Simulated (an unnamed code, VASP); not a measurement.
# Cross-check of Si13Ge22O70 (glassy 63GeO2-37SiO2 (mol %)) between VASP and the unnamed code

Wanted: the spread between two codes on one cell, functional and k mesh. Of the first pair: The structure shown is the start of the unnamed-code relaxation below; VASP solves that cell, so the two are compared at the walk's first step.

Main program and level: unnamed code; plane waves, with VASP 6.6.1 beside it; PBE.

## 1. The structure

The cell holds 105 atoms: 22 Ge, 13 Si and 70 O. Cell: a = 11.996 Å, b = 11.996 Å, c = 11.996 Å, α = 90.0°, β = 90.0°, γ = 90.0°. As first built, before any earlier steps moved the atoms or strained the cell (in the runner's words): 105 atoms (22 Ge, 13 Si, 70 O) placed at random at 3.15 g/cm^3, melted at 4000 K for 10 ps at fixed volume with the Morse and Coulomb pair potential with partial charges (Pedone, Malavasi, Menziani, Cormack and Segre, J. Phys. Chem. B 110, 11780 (2006)). Quenched from 4000 K to 300 K at 25 K/ps and fixed volume, held 10 ps at zero pressure, then minimised at fixed cell.

## 2. The unnamed code: relaxation, PBE

The unnamed code runs on its default PAW (the set named soft_2) files.

The two programs are compared at the cell with which this relaxation starts, whose forces are those of its first step.

Input file input.yaml:

```yaml
crystal:
  lattice:
    - [11.99641, 0.0, 0.0]
    - [0.0, 11.99641, 0.0]
    - [0.0, 0.0, 11.99641]
  atoms:
    - { symbol: Ge, position: [0.57326, 0.29811, 0.42284] }
    - { symbol: Ge, position: [0.06267, 0.61174, 0.24209] }
    - { symbol: Ge, position: [0.74047, 0.77635, 0.79156] }
    - { symbol: Ge, position: [0.71238, 0.14453, 0.22752] }
    - { symbol: Ge, position: [0.73215, 0.39928, 0.62158] }
    - { symbol: Ge, position: [0.14608, 0.79039, 0.60776] }
    - { symbol: Ge, position: [0.90854, 0.61739, 0.63314] }
    - { symbol: Ge, position: [0.0833, 0.84805, 0.87296] }
    - { symbol: Ge, position: [0.81769, 0.66452, 0.36094] }
    - { symbol: Ge, position: [0.24831, 0.20624, 0.73767] }
    - { symbol: Ge, position: [0.42731, 0.75818, 0.00238] }
    - { symbol: Ge, position: [0.6125, 0.39148, 0.86534] }
    - { symbol: Ge, position: [0.25224, 0.37248, 0.96006] }
    - { symbol: Ge, position: [0.8443, 0.41955, 0.02603] }
    - { symbol: Ge, position: [0.863, 0.1574, 0.60318] }
    - { symbol: Ge, position: [0.43938, 0.9371, 0.35042] }
    - { symbol: Ge, position: [0.06774, 0.58162, 0.96539] }
    - { symbol: Ge, position: [0.33142, 0.5888, 0.59536] }
    - { symbol: Ge, position: [0.0305, 0.21458, 0.03512] }
    - { symbol: Ge, position: [0.10571, 0.42798, 0.64047] }
    - { symbol: Ge, position: [0.58252, 0.14348, 0.97378] }
    - { symbol: Ge, position: [0.17748, 0.84088, 0.34724] }
    - { symbol: Si, position: [0.93938, 0.18588, 0.34747] }
    - { symbol: Si, position: [0.35376, 0.44517, 0.36444] }
    - { symbol: Si, position: [0.41365, 0.51801, 0.12768] }
    - { symbol: Si, position: [0.13183, 0.98734, 0.1157] }
    - { symbol: Si, position: [0.50643, 0.62722, 0.79542] }
    - { symbol: Si, position: [0.69138, 0.88015, 0.28718] }
    - { symbol: Si, position: [0.69539, 0.76838, 0.04689] }
    - { symbol: Si, position: [0.67631, 0.53978, 0.17707] }
[... 69 atom lines left out ...]
    - { symbol: O, position: [0.04727, 0.09365, 0.11328] }
    - { symbol: O, position: [0.42172, 0.70498, 0.86927] }
    - { symbol: O, position: [0.7445, 0.09353, 0.65219] }
    - { symbol: O, position: [0.09915, 0.60895, 0.10489] }
    - { symbol: O, position: [0.35517, 0.42969, 0.04349] }
    - { symbol: O, position: [0.56689, 0.78877, 0.0148] }
kpoints:
  mp_grid: { grid: [1, 1, 1] }
hamiltonian:
  xc: pbe
scf:
  occupations: { method: fixed }
output:
  forces: true
relax:
  f_tol: 0.05
  max_steps: 150
  cell: {}
```

Launch:

```bash
dft run input.yaml --threads 4 --pin off --max-ram 12288MiB --backend cpu --events-out ev --progress --plain --runs-dir out
```

Numbers of over 12 decimals in the logs are rounded to 6 here.

Log:

```text
Engine: dft, x86_64-unknown-linux-gnu
Pseudopotentials: kind: paw
Pseudopotential: Ge, paw, valence charge 14, recommended cutoff 420 eV (normal), Ge.paw
Pseudopotential: Si, paw, valence charge 4, recommended cutoff 420 eV (normal), Si.paw
Pseudopotential: O, paw, valence charge 6, recommended cutoff 420 eV (normal), O.paw
Functional definition: PBE
  parameter kappa = 0.804
  parameter beta = 0.066725
  exchange = pbe_x(kappa = kappa, mu = beta*pi^2/3)
  correlation = pbe_c(beta = beta)
Crystal: 105 atoms, lattice volume = 1726.450 Å³
Basis set: ecut = 420 eV, 33641 PW (Γ), exchange–correlation on 162×162×162 points (8 copies of the dense FFT grid, shifted against one another)
Bands: 495, of which v1, the nominal top of the filled ones, is band 390 counted from 1 (389 counted from 0)
Symmetry: 1 space group operations
Space group: P1 (ITA 1), of the structure as read, at distance tolerance 1.2e-4 Å
k-points: 1
Non-local potential: Ge, projectors of the file, l = 0: 2, l = 1: 2, l = 2: 3, l = 3: 1
Non-local potential: Si, projectors of the file, l = 0: 2, l = 1: 2, l = 2: 2
Non-local potential: O, projectors of the file, l = 0: 2, l = 1: 2, l = 2: 1
PAW form: soft (Blöchl's): semilocal exchange-correlation on the pseudo side does not see the compensation charge
PAW one-centre angular grid: Ge, 590 points (default); XC on 64 Gauss nodes
PAW one-centre angular grid: Si, 110 points (default); XC on 64 Gauss nodes
PAW one-centre angular grid: O, 110 points (default); XC on 64 Gauss nodes
Initial density: superposition of atomic densities (neutral atoms: chi_scale 0, normalization atom), corrected by the library's trained network
Initial wavefunctions: pseudopotential atomic-orbital guess
Functional: x = pbe(κ = 0.804, μ = 0.219515), c = pbe(β = 0.066725)
SCF iter   1: F=—  HF=-142498.626473 eV  |F-HF|=—  |Δ(HF+E_count)|=         —  Δρ=2.90e-3  dr2=2.33e-1  ethr=1.77e-3  ⟨swp⟩=5.0  Hψ=1672  notcnv=0  defer=103
preconditioner: auto → Resta (q_TF=auto, 2.390 Å⁻¹)  ε∞=2.6  [insulator: Δε(μ)=1.973 eV  Ē_g=19.885 eV  n_scr=388 (ndim 8)  ℏωp=25.0 eV  f_vac=0.302  ε∞_Penn≈2.6]
SCF iter   2: F=—  HF=-142498.591557 eV  |F-HF|=—  |Δ(HF+E_count)|=   3.49e-2  Δρ=1.51e-3  dr2=5.28e-2  ethr=2.99e-5  ⟨swp⟩=3.0  Hψ=734  notcnv=0  defer=103
SCF iter   3: F=—  HF=-142498.585906 eV  |F-HF|=—  |Δ(HF+E_count)|=   5.65e-3  Δρ=8.19e-4  dr2=1.47e-2  ethr=6.76e-6  ⟨swp⟩=3.0  Hψ=679  notcnv=0  defer=103
SCF iter   4: F=—  HF=-142498.583691 eV  |F-HF|=—  |Δ(HF+E_count)|=   2.22e-3  Δρ=2.42e-4  dr2=1.25e-3  ethr=1.89e-6  ⟨swp⟩=3.0  Hψ=678  notcnv=0  defer=103
SCF iter   5: F=—  HF=-142498.583852 eV  |F-HF|=—  |Δ(HF+E_count)|=   1.61e-4  Δρ=1.67e-4  dr2=4.38e-4  ethr=1.60e-7  ⟨swp⟩=2.0  Hψ=677  notcnv=0  defer=103
SCF iter   6: F=—  HF=-142498.583789 eV  |F-HF|=—  |Δ(HF+E_count)|=   6.31e-5  Δρ=3.78e-5  dr2=2.54e-5  ethr=5.61e-8  ⟨swp⟩=2.0  Hψ=645  notcnv=0  defer=100
SCF iter   7: F=—  HF=-142498.587320 eV  |F-HF|=—  |Δ(HF+E_count)|=   3.53e-3  Δρ=2.09e-5  dr2=6.63e-6  ethr=3.25e-9  ⟨swp⟩=2.0  Hψ=885  notcnv=0  defer=100
SCF iter   8: F=—  HF=-142498.587321 eV  |F-HF|=—  |Δ(HF+E_count)|=   7.13e-7  Δρ=6.74e-6  dr2=7.24e-7  ethr=8.51e-10  ⟨swp⟩=2.0  Hψ=781  notcnv=0  defer=100
SCF iter   9: F=—  HF=-142498.587321 eV  |F-HF|=—  |Δ(HF+E_count)|=   1.31e-7  Δρ=2.54e-6  dr2=1.08e-7  ethr=9.29e-11  ⟨swp⟩=2.0  Hψ=780  notcnv=0  defer=100
SCF iter  10: F=-142498.587321 eV  HF=-142498.587321 eV  |F-HF|=7.63e-9  |Δ(HF+E_count)|=   3.11e-8  Δρ=1.26e-6  dr2=2.62e-8  ethr=1.28e-11  ⟨swp⟩=4.0  Hψ=1426  notcnv=0
SCF 1 converged in 10 iterations: F = -142498.587321 eV  dr2 = 2.62e-8
  greatest PAW one-centre occupation: 0.999 electrons in one spin orbital (limit 2), on the Ge atom at site 6 (counted from 0), in its partial waves of l = 2
relax step   1: F+E_penalty+E_count = -142498.58732078 eV  Δ(F+E_penalty+E_count) = +0.000e0 eV  max|allowed force component| = 2.410e0 eV/Å  Δτ_max = 0.0000 Å  P = +4.240 GPa  Ω = 1726.450 Å³  (10 SCF iters, dr2 threshold 1.00e-7 eV, accepted)
Crystal: 105 atoms, lattice volume = 1728.610 Å³
Basis set: ecut = 420 eV, 33781 PW (Γ), exchange–correlation on 162×162×162 points (8 copies of the dense FFT grid, shifted against one another)
Initial density: handed on by an earlier stage of this run
Initial wavefunctions: those handed on with the density
iter 1 solved again at ethr=9.90e-5 eV; its pass at ethr=3.10e-3 eV (dr2=7.72e-1 eV) is discarded
SCF iter   1: F=—  HF=-142502.320932 eV  |F-HF|=—  |Δ(HF+E_count)|=         —  Δρ=1.04e-2  dr2=7.76e-1  ethr=9.90e-5  ⟨swp⟩=2.0  Hψ=1512  notcnv=0  defer=103
preconditioner: auto → Resta (q_TF=auto, 2.389 Å⁻¹)  ε∞=2.6  [insulator: Δε(μ)=1.918 eV  Ē_g=19.796 eV  n_scr=402 (ndim 8)  ℏωp=24.9 eV  f_vac=0.299  ε∞_Penn≈2.6]
SCF iter   2: F=—  HF=-142502.152615 eV  |F-HF|=—  |Δ(HF+E_count)|=   1.68e-1  Δρ=4.81e-3  dr2=1.58e-1  ethr=9.90e-5  ⟨swp⟩=2.0  Hψ=622  notcnv=0  defer=103
[...]
- [-0.033444, 11.809471, -0.225688]
    - [-0.090697, -0.225688, 11.432378]
  atoms:
    - { symbol: Ge, position: [0.564913, 0.295300, 0.424498] }
    - { symbol: Ge, position: [0.058095, 0.624328, 0.245559] }
    - { symbol: Ge, position: [0.742738, 0.778090, 0.782739] }
    - { symbol: Ge, position: [0.690334, 0.135842, 0.233401] }
    - { symbol: Ge, position: [0.745521, 0.391612, 0.615626] }
    - { symbol: Ge, position: [0.159103, 0.785893, 0.630261] }
    - { symbol: Ge, position: [0.915389, 0.614078, 0.631223] }
    - { symbol: Ge, position: [0.084776, 0.848041, 0.893447] }
    - { symbol: Ge, position: [0.822038, 0.670791, 0.357980] }
    - { symbol: Ge, position: [0.232107, 0.209757, 0.730441] }
    - { symbol: Ge, position: [0.436309, 0.754134, -0.0070815] }
    - { symbol: Ge, position: [0.634938, 0.376374, 0.858229] }
    - { symbol: Ge, position: [0.246115, 0.378373, 0.955056] }
    - { symbol: Ge, position: [0.852643, 0.414930, 0.029296] }
    - { symbol: Ge, position: [0.858993, 0.152581, 0.607863] }
    - { symbol: Ge, position: [0.440087, 0.925684, 0.337176] }
    - { symbol: Ge, position: [0.059519, 0.585494, 0.973794] }
    - { symbol: Ge, position: [0.329006, 0.585749, 0.608947] }
    - { symbol: Ge, position: [0.043552, 0.219621, 0.037198] }
    - { symbol: Ge, position: [0.104977, 0.437531, 0.648377] }
    - { symbol: Ge, position: [0.580694, 0.140180, 0.967953] }
    - { symbol: Ge, position: [0.182891, 0.848546, 0.367206] }
    - { symbol: Si, position: [0.919714, 0.201431, 0.353066] }
    - { symbol: Si, position: [0.342335, 0.448918, 0.366364] }
    - { symbol: Si, position: [0.414354, 0.526182, 0.126431] }
    - { symbol: Si, position: [0.136163, 0.992094, 0.136833] }
    - { symbol: Si, position: [0.521786, 0.608187, 0.788903] }
    - { symbol: Si, position: [0.692795, 0.879191, 0.301512] }
    - { symbol: Si, position: [0.693180, 0.775409, 0.044044] }
    - { symbol: Si, position: [0.672491, 0.546849, 0.169786] }
    - { symbol: Si, position: [0.646711, 0.027208, 0.713859] }
    - { symbol: Si, position: [0.026972, 0.078941, 0.808625] }
    - { symbol: Si, position: [0.382823, -0.00297401, 0.080785] }
    - { symbol: Si, position: [0.441447, 0.101375, 0.569869] }
    - { symbol: Si, position: [0.104404, 0.391828, 0.372446] }
    - { symbol: O, position: [0.142790, 0.476184, 0.907788] }
    - { symbol: O, position: [0.757308, 0.440901, 0.143133] }
    - { symbol: O, position: [0.697865, 0.600552, 0.301912] }
    - { symbol: O, position: [0.120870, 0.947464, 0.270655] }
    - { symbol: O, position: [0.030941, 0.272040, 0.342409] }
    - { symbol: O, position: [0.405368, 0.661846, 0.104301] }
    - { symbol: O, position: [0.866319, 0.300625, 0.619405] }
    - { symbol: O, position: [0.901693, 0.121476, 0.458408] }
    - { symbol: O, position: [0.624122, 0.691828, 0.761002] }
    - { symbol: O, position: [0.131977, 0.708369, 0.349889] }
    - { symbol: O, position: [0.723887, 0.847035, 0.165182] }
    - { symbol: O, position: [0.461804, 0.392772, 0.393791] }
    - { symbol: O, position: [0.352866, 0.874797, 0.012852] }
    - { symbol: O, position: [0.946920, 0.319101, 0.091989] }
    - { symbol: O, position: [0.584047, 0.223715, 0.286736] }
    - { symbol: O, position: [0.057929, 0.681279, 0.607247] }
    - { symbol: O, position: [0.916173, 0.666089, 0.237427] }
    - { symbol: O, position: [0.889266, 0.606906, 0.472669] }
    - { symbol: O, position: [0.464623, 0.559202, 0.666085] }
    - { symbol: O, position: [0.067209, 0.478259, 0.273080] }
    - { symbol: O, position: [0.961417, 0.081744, 0.683263] }
    - { symbol: O, position: [0.555068, 0.284187, 0.943616] }
    - { symbol: O, position: [0.236857, 0.357634, 0.369654] }
    - { symbol: O, position: [0.409552, 0.022452, 0.452936] }
[...]
- { symbol: O, position: [0.565811, 0.847607, 0.346027] }
    - { symbol: O, position: [0.326417, 0.148022, 0.630232] }
    - { symbol: O, position: [0.045771, 0.098117, 0.125707] }
    - { symbol: O, position: [0.421157, 0.678010, 0.858646] }
    - { symbol: O, position: [0.723562, 0.100420, 0.624234] }
    - { symbol: O, position: [0.122804, 0.632831, 0.108155] }
    - { symbol: O, position: [0.364602, 0.446758, 0.017175] }
    - { symbol: O, position: [0.569442, 0.818214, 0.00246992] }
```

It took 5.8 min on 4 threads of Intel Xeon at 2.80GHz (Skylake/Cascade Lake), shared host; peak memory 2.4 GiB.

## 3. VASP: single point, PBE, start cell, pair 1

The same cell, functional and mesh now go to VASP, with its own data sets.

Lines of VASP's logs that name or quote its potential files are left out.

Input file INCAR:

```
SYSTEM = Si13Ge22O70
PREC = Accurate
ENCUT = 520
EDIFF = 1E-06
NELM = 120
ISMEAR = 0
SIGMA = 0.01
LREAL = Auto
ALGO = Normal
GGA = PE
NBANDS = 464
LORBIT = 11
LWAVE = .FALSE.
LCHARG = .FALSE.
ISIF = 2
LASPH = .TRUE.
GGA_COMPAT = .FALSE.
EFERMI = MIDGAP
NCORE = 2
```

Input file POSCAR:

```
Si13Ge22O70
1.0
   11.9964100000      0.0000000000      0.0000000000
    0.0000000000     11.9964100000      0.0000000000
    0.0000000000      0.0000000000     11.9964100000
Ge Si O
22 13 70
Direct
    0.5732631679      0.2981058500      0.4228431672
    0.0626687484      0.6117413460      0.2420890917
    0.7404715244      0.7763489244      0.7915618089
    0.7123797870      0.1445265709      0.2275180658
    0.7321523689      0.3992777839      0.6215776220
    0.1460770347      0.7903864573      0.6077568206
    0.9085384711      0.6173930368      0.6331394142
    0.0832999206      0.8480537094      0.8729611609
    0.8176862911      0.6645238034      0.3609413149
    0.2483076187      0.2062366991      0.7376706865
    0.4273111706      0.7581768212      0.0023840466
    0.6124999062      0.3914837856      0.8653422149
    0.2522421291      0.3724780997      0.9600622186
    0.8443025872      0.4195505155      0.0260327881
    0.8629998475      0.1573970880      0.6031804515
    0.4393814483      0.9370970149      0.3504215011
    0.0677369313      0.5816240025      0.9653888122
    0.3314158152      0.5888011497      0.5953614456
    0.0305007915      0.2145808621      0.0351188397
    0.1057066239      0.4279780368      0.6404666063
    0.5825159360      0.1434762566      0.9737829901
    0.1774780955      0.8408765622      0.3472372151
    0.9393810315      0.1858806093      0.3474706183
    0.3537558320      0.4451665123      0.3644423623
    0.4136487499      0.5180133056      0.1276798642
    0.1318311061      0.9873370450      0.1157012806
    0.5064265059      0.6272209769      0.7954212969
    0.6913818384      0.8801466439      0.2871775806
    0.6953913713      0.7683798736      0.0468890276
    0.6763106629      0.5397781503      0.1770696400
[... 69 atom lines left out ...]
    0.0472724757      0.0936530179      0.1132838908
    0.4217178306      0.7049775725      0.8692683895
    0.7444977289      0.0935279805      0.6521867792
    0.0991463279      0.6089488439      0.1048897128
    0.3551729226      0.4296868813      0.0434880102
    0.5668862601      0.7887693068      0.0147960932
```

Input file KPOINTS:

```
Automatic mesh
0
Gamma
1 1 1
0 0 0
```

The projector-augmented-wave data sets are Ge_d, Si and O (PBE family, release 64).

Launch:

```bash
mpirun -np 8 vasp_gam
```

Log:

```text
[banner, memory and clock lines left out]
running    8 mpi-ranks, on    1 nodes
[...]
LDA part: xc-table for (Slater+PW92), standard interpolation
 POSCAR, INCAR and KPOINTS ok, starting setup
[...]
entering main loop
       N       E                     dE             d eps       ncg     rms          rms(c)
DAV:   1     0.249696179774E+05    0.24970E+05   -0.26307E+05  1216   0.371E+03
DAV:   2     0.500681827877E+04   -0.19963E+05   -0.18970E+05  1016   0.109E+03
DAV:   3    -0.173154453403E+03   -0.51800E+04   -0.49141E+04  1056   0.372E+02
DAV:   4    -0.804787929207E+03   -0.63163E+03   -0.62192E+03  1072   0.152E+02
[...]
DAV:  18    -0.714785900085E+03    0.73958E-05   -0.17988E-05  1392   0.237E-02    0.103E-02
DAV:  19    -0.714785899147E+03    0.93799E-06   -0.17462E-05  1200   0.151E-02    0.492E-03
DAV:  20    -0.714785899341E+03   -0.19431E-06   -0.73991E-06  1000   0.903E-03
   1 F= -.71478590E+03 E0= -.71478590E+03  d E =0.000000E+00
```

Parts of OUTCAR (step 3):

```text
  FREE ENERGIE OF THE ION-ELECTRON SYSTEM (eV)
  ---------------------------------------------------
  free  energy   TOTEN  =      -714.7858993409 eV

  energy  without entropy=     -714.7858993409  energy(sigma->0) =     -714.78589934
```

The run ends at a pressure of 3.91 GPa, with forces up to 2.5 eV/Å.

(Part 1 of 2 ends here.)

[Lines on the potential files, build, host, timing and source positions are cut from VASP's logs without a mark.]

[Logs are printed without paths, hosts, clocks, repeated set-up lines and the standing remarks that a program may print on its own settings, such as how far it seeks lower states.]

[Hosts, paths, dates, database ids (printed as entryN), source tags and the programs' standing remarks are cut or masked in the printed files.]

[VASP runs that did not converge can be left out without a line of their own.]
